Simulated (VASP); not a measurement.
# What goes wrong when CaSi2 is relaxed with a bad input, part 2 of 2

Some relaxations of CaSi2 get a fault in the input on purpose. Which of them show, and how? The starting structure is a computed structure from the Materials Project.

VASP 6.6.1.

Results so far: reference 21.92 Å³ an atom; a cutoff far too low 19.31 Å³ an atom; a smearing far too wide 22.38 Å³ an atom.

### Step 5. Relaxation with too few electronic steps

Level of this step: PBEsol; plane waves and PAW (Ca_sv, Si) (VASP).

A slip made on purpose: too few electronic steps. Against step 2 the input has NELM = 4 (also changed: NSW).

Contents of INCAR:

```
SYSTEM = CaSi2
PREC = Accurate
ENCUT = 450
EDIFF = 1E-06
NELM = 4
ISMEAR = 1
SIGMA = 0.15
LREAL = .FALSE.
ALGO = Normal
GGA = PS
NBANDS = 15
LORBIT = 11
LWAVE = .FALSE.
LCHARG = .FALSE.
KPAR = 2
IBRION = 2
NSW = 30
ISIF = 3
EDIFFG = -0.01
```

Contents of POSCAR:

```
CaSi2
1.0
    1.9191307342      1.1080106460      5.2785132902
   -1.9191307342      1.1080106460      5.2785132902
    0.0000000000     -2.2160212920      5.2785132902
Ca Si
1 2
Direct
    0.0000000000      0.0000000000      0.0000000000
    0.1968395500      0.1968395500      0.1968395500
    0.8031604500      0.8031604500      0.8031604500
```

Contents of KPOINTS:

```
Automatic mesh
0
Gamma
12 12 12
0 0 0
```

Potentials, in the order of the species: Ca_sv and Si (PBE family, release 64).

Run with:

```console
mpirun -np 2 vasp_std
```

Output:

```text
[... set-up lines as in an earlier step ...]
 entering main loop
       N       E                     dE             d eps       ncg     rms          rms(c)
[... 4 cycles as in an earlier step ...]
 -----------------------------------------------------------------------------
|                                                                             |
|           W    W    AA    RRRRR   N    N  II  N    N   GGGG   !!!           |
|           W    W   A  A   R    R  NN   N  II  NN   N  G    G  !!!           |
|           W    W  A    A  R    R  N N  N  II  N N  N  G       !!!           |
|           W WW W  AAAAAA  RRRRR   N  N N  II  N  N N  G  GGG   !            |
|           WW  WW  A    A  R   R   N   NN  II  N   NN  G    G                |
|           W    W  A    A  R    R  N    N  II  N    N   GGGG   !!!           |
|                                                                             |
|     The electronic self-consistency was not achieved in the given           |
|     number of steps (NELM). The forces and other quantities evaluated       |
[...]
-----------------------------------------------------------------------------

   1 F= -.15091631E+02 E0= -.15091757E+02  d E =-.150916E+02
[...]
|     The electronic self-consistency was not achieved in the given           |
[... from here on, the cycles between the ionic steps are left out ...]
   2 F= -.14067149E+02 E0= -.14067043E+02  d E =0.102448E+01
[...]
|     The electronic self-consistency was not achieved in the given           |
   3 F= -.14550179E+02 E0= -.14550066E+02  d E =0.541452E+00
   4 F= -.14734938E+02 E0= -.14734842E+02  d E =0.356693E+00
   5 F= -.14817889E+02 E0= -.14817782E+02  d E =0.273742E+00
   6 F= -.14845838E+02 E0= -.14845721E+02  d E =0.245792E+00
   7 F= -.14855872E+02 E0= -.14855749E+02  d E =0.235759E+00
   8 F= -.14859845E+02 E0= -.14859718E+02  d E =0.231786E+00
   9 F= -.14861564E+02 E0= -.14861437E+02  d E =0.230066E+00
  10 F= -.14862357E+02 E0= -.14862229E+02  d E =0.229274E+00
  11 F= -.14862736E+02 E0= -.14862607E+02  d E =0.228894E+00
  12 F= -.14862922E+02 E0= -.14862793E+02  d E =0.228709E+00
[...]
soft stop encountered!  aborting job ...
  13 F= -.14863013E+02 E0= -.14862884E+02  d E =0.228617E+00
[...]
opt :   0.0003  next Energy=   -14.863059 (dE= 0.229E+00)
 deleting file STOPCAR
```

Wall time 6.8 min (2 MPI ranks of AMD EPYC 9R14 (Zen 4), shared host); peak memory 0.67 GiB.

The run was stopped at its time limit, after 13 ionic steps.

### Step 6. Relaxation with too few ionic steps

A slip made on purpose: too few ionic steps. Against step 2 the input has NSW = 2 (also changed: NELM).

INCAR, as its differences from that of step 5:

```diff
@@ -4,3 +4,3 @@
 EDIFF = 1E-06
-NELM = 4
+NELM = 60
 ISMEAR = 1
@@ -16,3 +16,3 @@
 IBRION = 2
-NSW = 30
+NSW = 2
 ISIF = 3
```

POSCAR is that of step 5.

KPOINTS is that of step 5.

Run with:

```console
mpirun -np 2 vasp_std
```

Output:

```text
[... set-up lines as in an earlier step ...]
 entering main loop
       N       E                     dE             d eps       ncg     rms          rms(c)
[... 12 cycles as in an earlier step ...]
   1 F= -.14863151E+02 E0= -.14863024E+02  d E =-.148632E+02
[...]
N       E                     dE             d eps       ncg     rms          rms(c)
[... 8 cycles as in an earlier step ...]
   2 F= -.14869861E+02 E0= -.14869716E+02  d E =-.670984E-02
 trial-energy change:   -0.006710  1 .order   -0.006616   -0.017248    0.004015
 step:   0.8151(harm=  0.8112)  dis= 0.00355  next Energy=   -14.870231 (dE=-0.708E-02)
```

It took 2.5 min on 2 MPI ranks; peak memory 0.64 GiB.

OUTCAR, selected parts (step 6):

```text
  Total        0.2033759      0.2033759      0.1374092      0.0000000      0.0000000      0.0000000
  in kB        4.9772549      4.9772549      3.3628396      0.0000000      0.0000000      0.0000000
  external PRESSURE =       4.4391164 kB  Pullay stress =       0.0000000 kB

 POSITION                                       TOTAL-FORCE (eV/Angst)
 -----------------------------------------------------------------------------------
      0.00000      2.19567     10.45358         0.000000     -0.000000     -0.000000
      0.00000      0.00000      3.09083        -0.000000     -0.000000      0.122607
      0.00000      0.00000     12.58955        -0.000000      0.000000     -0.122607
 -----------------------------------------------------------------------------------
    total drift:                               -0.000000      0.000000     -0.000000

  FREE ENERGIE OF THE ION-ELECTRON SYSTEM (eV)
  ---------------------------------------------------
  free  energy   TOTEN  =       -14.8698605632 eV

  energy  without entropy=      -14.8694277515  energy(sigma->0) =      -14.86971629

[... 1 part as in an earlier step ...]

[... 2 further parts left out ...]
[key lines of the parts left out:]
E-fermi :   5.3630
```

The relaxation used up its 2 ionic steps (NSW) before forces and stress met EDIFFG.

### Step 7. All runs side by side

```csv
run,ended,volume (Å³/atom),change (%),pressure left (GPa),core minutes
reference,converged,21.919,-,0.01,8.6
a cutoff far too low,converged,19.314,-11.88,0.02,2.23
a smearing far too wide,converged,22.378,2.09,0.01,6.23
too few electronic steps,cut off by time,-,-,-,13.5
too few ionic steps,not converged,-,-,-,5.0
```

Core minutes are wall time times ranks, summed over the relaxations behind a row (those for a bulk modulus apart), on shared hosts.

### Step 8. Outcome

| Quantity | Value |
| --- | --- |
| volume of the reference | 21.92 Å³/atom |
| volume against the reference, a cutoff far too low | -11.88 % |
| volume against the reference, a smearing far too wide | +2.09 % |
| run with too few electronic steps | cut off by time |
| run with too few ionic steps | not converged |

**Reading.** The run with too few ionic steps didn't converge. The run with too few electronic steps was cut off by time, so it gives no result to compare. Finished, but with signs in the output that stand out against the reference: a cutoff far too low, with the volume changed by -11.9 % (signs: -19.7 GPa at the first ionic step (reference: -1.4 GPa) and an energy that rises by up to 0.6 eV an atom on the way); a smearing far too wide, with the volume changed by +2.1 % (signs: a large entropy term in the energy). Further runs on this material are not shown.

[Lines on the potential files, build, host, timing and source positions are cut from VASP's logs without a mark.]

[Logs are printed without paths, hosts, clocks, repeated set-up lines and the standing remarks that a program may print on its own settings, such as how far it seeks lower states.]

[Hosts, paths, dates, database ids (printed as entryN), source tags and the programs' standing remarks are cut or masked in the printed files.]
